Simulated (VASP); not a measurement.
**Band-edge properties of BeSe**

Aim: the gap of BeSe, the masses at its band edges and their response to strain. The start is a cell from a database of measured crystal structures.

Main program and level: VASP 6.6.1; LDA; plane waves and PAW (Be, Se), in the first sound run; inputs show where later runs differ.

The database entry behind the starting cell differs from later determinations by our own check (about 1.3 % short), so it need not match the best structure at ambient conditions.

### 1. Set-up

Symmetry: F-43m, No. 216, cubic system. The conventional cell has a = 5.070 Å, b = 5.070 Å, c = 5.070 Å, α = 90.00°, β = 90.00°, γ = 90.00°. Be has 4 Se at 2.20 Å nearest. Nearest to Se lie 4 Be at 2.20 Å. Farther neighbours and most contacts between anions are not listed.

Structure file:

```cif
data_structure
_symmetry_space_group_name_H-M 'F-43m'
_symmetry_Int_Tables_number 216
_cell_length_a 5.0700
_cell_length_b 5.0700
_cell_length_c 5.0700
_cell_angle_alpha 90.000
_cell_angle_beta 90.000
_cell_angle_gamma 90.000
_cell_volume 130.32
loop_
_atom_site_label
_atom_site_type_symbol
_atom_site_symmetry_multiplicity
_atom_site_Wyckoff_symbol
_atom_site_fract_x
_atom_site_fract_y
_atom_site_fract_z
_atom_site_occupancy
Be1 Be 4 a 0.00000 0.00000 0.00000 1
Se1 Se 4 d 0.25000 0.25000 0.75000 1
```

### 2. Relaxation of the atoms

The cell is kept as given; the atoms are relaxed first, so that no residual force shifts the band edges.

Contents of INCAR:

```
SYSTEM = BeSe
PREC = Accurate
ENCUT = 400
EDIFF = 1E-06
NELM = 100
ISMEAR = 0
SIGMA = 0.02
LREAL = .FALSE.
ALGO = Normal
GGA = CA
NBANDS = 10
LORBIT = 11
LWAVE = .FALSE.
LCHARG = .FALSE.
KPAR = 4
IBRION = 2
NSW = 40
ISIF = 2
EDIFFG = -0.005
```

Contents of POSCAR:

```
BeSe
1.0
    0.0000000000      2.5350000000      2.5350000000
    2.5350000000      0.0000000000      2.5350000000
    2.5350000000      2.5350000000      0.0000000000
Be Se
1 1
Direct
    0.0000000000      0.0000000000      0.0000000000
    0.2500000000      0.2500000000      0.2500000000
```

Contents of KPOINTS:

```
Automatic mesh
0
Gamma
10 10 10
0 0 0
```

Potentials, in the order of the species: Be and Se (LDA family, release 64).

Command:

```sh
mpirun -np 4 vasp_std
```

Output:

```text
[banner, memory and clock lines left out]
running    4 mpi-ranks, on    1 nodes
 distrk:  each k-point on    1 cores,    4 groups
 distr:  one band on    1 cores,    1 groups

 POSCAR found type information on POSCAR BeSe
 POSCAR found :  2 types and       2 ions
 LDA part: xc-table for (Slater(with rela. corr.)+CA(PZ))
 , standard interpolation
 POSCAR, INCAR and KPOINTS ok, starting setup
 FFT: planning ... GRIDC
 FFT: planning ... GRID_SOFT
 FFT: planning ... GRID
 WAVECAR not read
 entering main loop
       N       E                     dE             d eps       ncg     rms          rms(c)
DAV:   1     0.164227300111E+02    0.16423E+02   -0.32709E+03   956   0.556E+02
DAV:   2    -0.942494881030E+01   -0.25848E+02   -0.24978E+02  1322   0.976E+01
DAV:   3    -0.102170335468E+02   -0.79208E+00   -0.79147E+00  1092   0.190E+01
DAV:   4    -0.102197801293E+02   -0.27466E-02   -0.27464E-02  1204   0.131E+00
DAV:   5    -0.102197876794E+02   -0.75501E-05   -0.75500E-05  1100   0.603E-02    0.374E+00
DAV:   6    -0.100712057437E+02    0.14858E+00   -0.83174E-02  1066   0.143E+00    0.225E+00
DAV:   7    -0.100084516308E+02    0.62754E-01   -0.13522E-01  1092   0.184E+00    0.259E-01
DAV:   8    -0.100085909226E+02   -0.13929E-03   -0.27855E-03  1062   0.350E-01    0.191E-02
DAV:   9    -0.100085914526E+02   -0.52999E-06   -0.22037E-05  1178   0.337E-02    0.188E-02
DAV:  10    -0.100085925668E+02   -0.11142E-05   -0.32376E-06  1086   0.903E-03    0.273E-03
DAV:  11    -0.100085926387E+02   -0.71970E-07   -0.63046E-07   636   0.376E-03
   1 F= -.10008593E+02 E0= -.10008593E+02  d E =-.100086E+02
 curvature:   0.00 expect dE= 0.000E+00 dE for cont linesearch  0.000E+00
 trial: gam= 0.00000 g(F)=  0.245E-47 g(S)=  0.000E+00 ort = 0.000E+00 (trialstep = 0.100E+01)
 search vector abs. value=  0.100E-09
 reached required accuracy - stopping structural energy minimisation
```

The job ended after 2.4 s (4 MPI ranks of Intel Xeon 6975P-C (Granite Rapids), shared host; peak memory 0.48 GiB).

The logs omit lines about the potential files and the build; timing stands in the text.

From OUTCAR (step 2):

```text
ion  position               nearest neighbor table
   1  0.000  0.000  0.000-   2 2.20   2 2.20   2 2.20   2 2.20
   2  0.250  0.250  0.250-   1 2.20   1 2.20   1 2.20   1 2.20

  LATTYP: Found a face centered cubic cell.
 ALAT       =     5.0700000000

 Subroutine GETGRP returns: Found 24 space group operations
 (whereof 24 operations were pure point group operations)

The static configuration has the point symmetry T_d .

 Found     47 irreducible k-points:

   k-points           NKPTS =     47   k-points in BZ     NKDIM =     47   number of bands    NBANDS=     10

   dimension x,y,z NGX =    24 NGY =   24 NGZ =   24
   dimension x,y,z NGXF=    48 NGYF=   48 NGZF=   48

   ENCUT  =  400.0 eV  29.40 Ry    5.42 a.u.   5.85  5.85  5.85*2*pi/ulx,y,z

   NELECT =       8.0000    total number of electrons

 k-points in reciprocal lattice and weights: Automatic mesh
   0.00000000  0.00000000  0.00000000       0.001
   0.10000000  0.00000000  0.00000000       0.008
   0.20000000  0.00000000  0.00000000       0.008
   0.30000000  0.00000000  0.00000000       0.008
   0.40000000  0.00000000  0.00000000       0.008
   0.50000000  0.00000000  0.00000000       0.004
   0.10000000  0.10000000  0.00000000       0.006
   0.20000000  0.10000000  0.00000000       0.024
   0.30000000  0.10000000  0.00000000       0.024
[...]
-0.30000000  0.40000000  0.20000000       0.024
  -0.30000000  0.50000000  0.20000000       0.012

 average (electrostatic) potential at core
       1 -32.6881       2 -59.7998

 E-fermi :   3.8848

 k-point     1 :       0.0000    0.0000    0.0000
  band No.  band energies     occupation
      1     -10.3548      2.00000
      2       3.7469      2.00000
      3       3.7469      2.00000
      4       3.7469      2.00000
      5       8.2639      0.00000
      6       8.6794      0.00000
      7       8.6794      0.00000
      8       8.6794      0.00000
      9      15.8394      0.00000
    ...

 k-point     2 :       0.1000    0.0000    0.0000
  band No.  band energies     occupation
      1     -10.2496      2.00000
      2       2.7825      2.00000
      3       3.5940      2.00000
      4       3.5940      2.00000
      5       8.3409      0.00000
      6       8.9292      0.00000
      7       8.9292      0.00000
      8       9.5920      0.00000
      9      15.6221      0.00000
    ...

 k-point     3 :       0.2000    0.0000    0.0000
  band No.  band energies     occupation
      1      -9.9506      2.00000
      2       1.0331      2.00000
      3       3.2541      2.00000
      4       3.2541      2.00000
      5       8.2999      0.00000
      6       9.4277      0.00000
      7       9.4277      0.00000
      8      11.3993      0.00000
      9      14.9996      0.00000
    ...

  Total        0.1745689      0.1745689      0.1745689      0.0000000      0.0000000     -0.0000000
  in kB        8.5844741      8.5844741      8.5844741      0.0000000      0.0000000     -0.0000000
  external PRESSURE =       8.5844741 kB  Pullay stress =       0.0000000 kB

  energy-cutoff  :      400.00
  volume of cell :       32.58
      direct lattice vectors                 reciprocal lattice vectors
     0.000000000  2.535000000  2.535000000    -0.197238659  0.197238659  0.197238659
     2.535000000  0.000000000  2.535000000     0.197238659 -0.197238659  0.197238659
     2.535000000  2.535000000  0.000000000     0.197238659  0.197238659 -0.197238659

 POSITION                                       TOTAL-FORCE (eV/Angst)
 -----------------------------------------------------------------------------------
      0.00000      0.00000      0.00000        -0.000000     -0.000000      0.000000
      1.26750      1.26750      1.26750         0.000000      0.000000     -0.000000
 -----------------------------------------------------------------------------------
    total drift:                               -0.000000     -0.000000     -0.000000

  FREE ENERGIE OF THE ION-ELECTRON SYSTEM (eV)
  ---------------------------------------------------
  free  energy   TOTEN  =       -10.0085926387 eV

  energy  without entropy=      -10.0085926387  energy(sigma->0) =      -10.00859264

 reached required accuracy - stopping structural energy minimisation

 total charge
# of ion       s       p       d       tot
------------------------------------------
    1        0.386   0.650   0.000   1.037
    2        1.428   2.548   0.035   4.010
--------------------------------------------------
tot          1.814   3.198   0.035   5.047

[... 3 further parts left out ...]
```

CONTCAR:

```
BeSe
   1.00000000000000
     0.0000000000000000    2.5350000000000001    2.5350000000000001
     2.5350000000000001    0.0000000000000000    2.5350000000000001
     2.5350000000000001    2.5350000000000001    0.0000000000000000
  Be              Se
     1     1
Direct
     0.0000000000000000    0.0000000000000000    0.0000000000000000
     0.2500000000000000    0.2500000000000000    0.2500000000000000
```

The gap is read on the k-mesh alone, so it is an upper bound where the band edges lie off the mesh. The run keeps the 24 symmetry operations of its start, so it cannot find a distortion of lower symmetry.

The forces vanish from the start, and no atom moves.

Numbers from this step:

* electronic steps: 11
* electrons: 8
* bands: 10
* irreducible k points: 47
* symmetry operations: 24
* free energy (TOTEN): -10.01 eV
* Fermi energy: 3.885 eV
* pressure: 0.8584 GPa
* metallic: no
* valence top at k: 0, 0, 0
* conduction bottom at k: 0.5, 0.5, 0
* least direct gap at k: 0, 0, 0
* gap on the k-mesh: 2.376 eV
* least direct gap on the k-mesh: 4.517 eV

### 3. Bands on a dense mesh

A dense even mesh and a path are solved together, since either alone can miss a band edge.

Changes to INCAR since step 2:

```diff
@@ -10,3 +10,3 @@
 GGA = CA
-NBANDS = 10
+NBANDS = 16
 LORBIT = 11
@@ -15,5 +15,2 @@
 KPAR = 4
-IBRION = 2
-NSW = 40
 ISIF = 2
-EDIFFG = -0.005
```

POSCAR is that of step 2.

Contents of KPOINTS:

```
Automatic mesh
0
Gamma
14 14 14
0 0 0
```

Contents of KPOINTS_OPT:

```
Line mode
24
Line-mode
Reciprocal
  0.00000000   0.00000000   0.00000000 GAMMA
  0.50000000   0.00000000   0.50000000 X

  0.50000000   0.00000000   0.50000000 X
  0.50000000   0.25000000   0.75000000 W

  0.50000000   0.25000000   0.75000000 W
  0.37500000   0.37500000   0.75000000 K

  0.37500000   0.37500000   0.75000000 K
  0.00000000   0.00000000   0.00000000 GAMMA

  0.00000000   0.00000000   0.00000000 GAMMA
  0.50000000   0.50000000   0.50000000 L

  0.50000000   0.50000000   0.50000000 L
  0.62500000   0.25000000   0.62500000 U

  0.62500000   0.25000000   0.62500000 U
  0.50000000   0.25000000   0.75000000 W

  0.50000000   0.25000000   0.75000000 W
  0.50000000   0.50000000   0.50000000 L

  0.50000000   0.50000000   0.50000000 L
  0.37500000   0.37500000   0.75000000 K

  0.62500000   0.25000000   0.62500000 U
  0.50000000   0.00000000   0.50000000 X
```

Command:

```sh
mpirun -np 4 vasp_std
```

Output:

```text
[... set-up lines as in an earlier step ...]
 entering main loop
       N       E                     dE             d eps       ncg     rms          rms(c)
DAV:   1     0.158821552052E+02    0.15882E+02   -0.30888E+03  3336   0.348E+02
DAV:   2    -0.934427031404E+01   -0.25226E+02   -0.24277E+02  4424   0.790E+01
DAV:   3    -0.102174535239E+02   -0.87318E+00   -0.87237E+00  4088   0.138E+01
DAV:   4    -0.102198145523E+02   -0.23610E-02   -0.23610E-02  4408   0.820E-01
DAV:   5    -0.102198210028E+02   -0.64505E-05   -0.64505E-05  4048   0.416E-02    0.374E+00
DAV:   6    -0.100711918149E+02    0.14863E+00   -0.61028E-02  4048   0.893E-01    0.225E+00
DAV:   7    -0.100084159361E+02    0.62776E-01   -0.10291E-01  4304   0.118E+00    0.249E-01
DAV:   8    -0.100086374816E+02   -0.22155E-03   -0.34786E-03  3712   0.264E-01    0.256E-02
DAV:   9    -0.100086380284E+02   -0.54685E-06   -0.20065E-05  4696   0.238E-02    0.206E-02
DAV:  10    -0.100086385650E+02   -0.53655E-06   -0.44876E-06  3816   0.766E-03
   1 F= -.10008639E+02 E0= -.10008639E+02  d E =-.812897E-30
 Start KPOINTS_OPT (optional k-point list driver)
k-point batch [1-104\240]
       N       E                     dE             ncg
DAV:   1     0.139319023934E+04   -0.20354E+05     3328
DAV:   2    -0.118247439533E+04   -0.25757E+04     4440
DAV:   3    -0.127254753469E+04   -0.90073E+02     4144
DAV:   4    -0.127277111097E+04   -0.22358E+00     4368
DAV:   5    -0.127277165037E+04   -0.53940E-03     4112
DAV:   6    -0.127277165259E+04   -0.22142E-05     3760
DAV:   7    -0.127277165267E+04   -0.86377E-07     3344
[...]
k-point batch [209-240\240]
       N       E                     dE             ncg
DAV:   1     0.197838447295E+05   -0.87518E+04     1032
DAV:   2     0.189957597448E+05   -0.78808E+03     1344
DAV:   3     0.189718948174E+05   -0.23865E+02     1392
DAV:   4     0.189718286241E+05   -0.66193E-01     1208
DAV:   5     0.189718284301E+05   -0.19407E-03     1424
DAV:   6     0.189718284291E+05   -0.96450E-06     1160
```

Wall time 9 s (4 MPI ranks); peak memory 0.64 GiB; 32 s of CPU time.

Parts of OUTCAR (step 3):

```text
The static configuration has the point symmetry T_d .

 Found    104 irreducible k-points:

   k-points           NKPTS =    104   k-points in BZ     NKDIM =    104   number of bands    NBANDS=     16

   NELECT =       8.0000    total number of electrons

 E-fermi :   3.8997

 k-point     1 :       0.0000    0.0000    0.0000
  band No.  band energies     occupation
      1     -10.3543      2.00000
      2       3.7474      2.00000
      3       3.7474      2.00000
      4       3.7474      2.00000
      5       8.2639      0.00000
      6       8.6794      0.00000
      7       8.6794      0.00000
      8       8.6794      0.00000
      9      15.8388      0.00000
    ...

 k-point     2 :       0.0714    0.0000    0.0000
  band No.  band energies     occupation
      1     -10.3003      2.00000
      2       3.2078      2.00000
      3       3.6661      2.00000
      4       3.6661      2.00000
      5       8.3350      0.00000
      6       8.8129      0.00000
      7       8.8129      0.00000
      8       9.1620      0.00000
      9      15.8860      0.00000
    ...

  Total        0.1676706      0.1676706      0.1676706     -0.0000000      0.0000000     -0.0000000
  in kB        8.2452483      8.2452483      8.2452483     -0.0000000      0.0000000     -0.0000000
  external PRESSURE =       8.2452483 kB  Pullay stress =       0.0000000 kB

 POSITION                                       TOTAL-FORCE (eV/Angst)
 -----------------------------------------------------------------------------------
      0.00000      0.00000      0.00000         0.000000     -0.000000      0.000000
      1.26750      1.26750      1.26750        -0.000000      0.000000     -0.000000
 -----------------------------------------------------------------------------------
    total drift:                               -0.000000     -0.000000     -0.000000

  FREE ENERGIE OF THE ION-ELECTRON SYSTEM (eV)
  ---------------------------------------------------
  free  energy   TOTEN  =       -10.0086385650 eV

  energy  without entropy=      -10.0086385650  energy(sigma->0) =      -10.00863856

 total charge
# of ion       s       p       d       tot
------------------------------------------
    1        0.386   0.650   0.000   1.037
    2        1.428   2.547   0.035   4.010
--------------------------------------------------
tot          1.814   3.198   0.035   5.047

[... 6 parts as in an earlier step ...]

[... 6 further parts left out ...]
```

This step gave:

```
electronic steps                  : 10
bands                             : 16
irreducible k points              : 104
Fermi energy                      : 3.900 eV
pressure                          : 0.8245 GPa
least gap on mesh and path        : 2.375 eV
least direct gap on mesh and path : 4.516 eV
```

Electronic bands along the path, in eV, zero at the valence-band top; v1 is the highest filled band, c1 the lowest empty one:

```csv
point,v3,v2,v1,c1,c2,c3,c4
Γ,0.00,0.00,0.00,4.52,4.93,4.93,4.93
0.52 of the way,-3.20,-1.85,-1.85,3.55,5.64,8.28,8.28
X,-5.30,-2.83,-2.83,2.38,4.12,11.92,11.92
0.48 of the way,-5.08,-3.31,-3.20,3.54,5.10,10.26,10.79
W,-4.55,-4.08,-3.54,6.06,7.15,7.25,8.26
0.48 of the way,-4.73,-4.20,-2.96,4.64,6.93,8.40,9.30
K,-4.84,-4.31,-2.37,3.59,6.81,9.82,10.22
0.48 of the way,-3.96,-2.47,-0.73,5.35,6.24,6.69,7.93
Γ,0.00,0.00,0.00,4.52,4.93,4.93,4.93
0.52 of the way,-3.75,-0.71,-0.71,4.51,5.89,5.89,8.66
L,-6.01,-1.15,-1.15,4.41,5.90,5.90,9.89
0.48 of the way,-5.65,-2.67,-1.64,4.61,6.77,7.20,9.77
U,-4.84,-4.31,-2.37,3.59,6.81,9.82,10.22
0.48 of the way,-4.75,-4.21,-2.88,4.49,6.91,8.55,9.43
W,-4.55,-4.08,-3.54,6.06,7.15,7.25,8.26
0.52 of the way,-5.53,-2.91,-1.94,5.35,5.72,8.27,9.85
L,-6.01,-1.15,-1.15,4.41,5.90,5.90,9.89
0.48 of the way,-5.65,-2.67,-1.64,4.61,6.77,7.20,9.77
K,-4.84,-4.31,-2.37,3.59,6.81,9.82,10.22
jump to U,-4.84,-4.31,-2.37,3.59,6.81,9.82,10.22
0.48 of the way,-5.17,-3.44,-2.70,2.93,4.83,11.18,11.32
X,-5.30,-2.83,-2.83,2.38,4.12,11.92,11.92
```

Of the projections kept (Be, Se), the largest for each band there; the rest of the weight can lie on other orbitals:

```csv
point,v3,v2,v1,c1,c2,c3,c4
Γ,Se 0.89,Se 0.89,Se 0.89,Se 0.63,Be 0.72,Be 0.72,Be 0.72
X,Se 0.65,Se 0.74,Se 0.74,Be 0.51,Be 0.60,Be 0.59,Be 0.59
W,Se 0.60,Se 0.78,Se 0.70,Se 0.95,Be 0.71,Be 0.63,Se 0.56
K,Se 0.63,Se 0.72,Se 0.75,Be 0.52,Se 0.53,Be 0.54,Be 0.61
Γ,Se 0.89,Se 0.89,Se 0.89,Se 0.63,Be 0.72,Be 0.72,Be 0.72
L,Se 0.65,Se 0.79,Se 0.79,Be 0.57,Be 0.57,Be 0.57,Se 0.53
```

The electronic bands as a text plot (rows in eV, shown from -6.0 to 4.9 only):

```
    4.7 |++   ++   +   +   +    +++++++   +++          + ++    +
    4.2 |  +    +++ +     +            +++   +  +       +  ++   +
    3.8 |   +           ++                    ++             +
    3.3 |    +     +                                          +
    2.9 |     ++                                               +
    2.4 |       +++                                             +
    2.0 |
    1.5 |
    1.1 |
    0.6 |
    0.1 |*                       ***
   -0.3 | *                   **** ***
   -0.8 | **                 *  *     **
   -1.2 |   *               *  **       ****           ****
   -1.7 |  * *             *        *      **         **   *
   -2.1 |   * *          **   **             **      **   * **
   -2.6 |      **       *    *       *      *  **   *         ***
   -3.0 |    *   ***   *    *                    * * *     *    *
   -3.5 |           ***    *  *              *    * *          *
   -4.0 |     *      **      *        *       *  ***        * *
   -4.4 |      *     ****** *                  ** *          *
   -4.9 |           *  *****           *      **** *         **
   -5.3 |       ****                    *    *      **     **  **
   -5.8 |                                ****         *****
         Γ       X    W  K        Γ      L     U  W     L   K|U X
```

At this level the gap is 2.38 eV.

On this path the gap is indirect, 2.38 eV, with the valence top at Γ and the conduction bottom at X. The least direct gap is 4.52 eV.

[end of part 1 of 6]

[Lines on the potential files, build, host, timing and source positions are cut from VASP's logs without a mark.]

[Logs are printed without paths, hosts, clocks, repeated set-up lines and the standing remarks that a program may print on its own settings, such as how far it seeks lower states.]

[Hosts, paths, dates, database ids (printed as entryN), source tags and the programs' standing remarks are cut or masked in the printed files.]

[In band tables of VASP the shares of atoms and orbitals are scaled to a sum of 1 inside the atoms' spheres.]
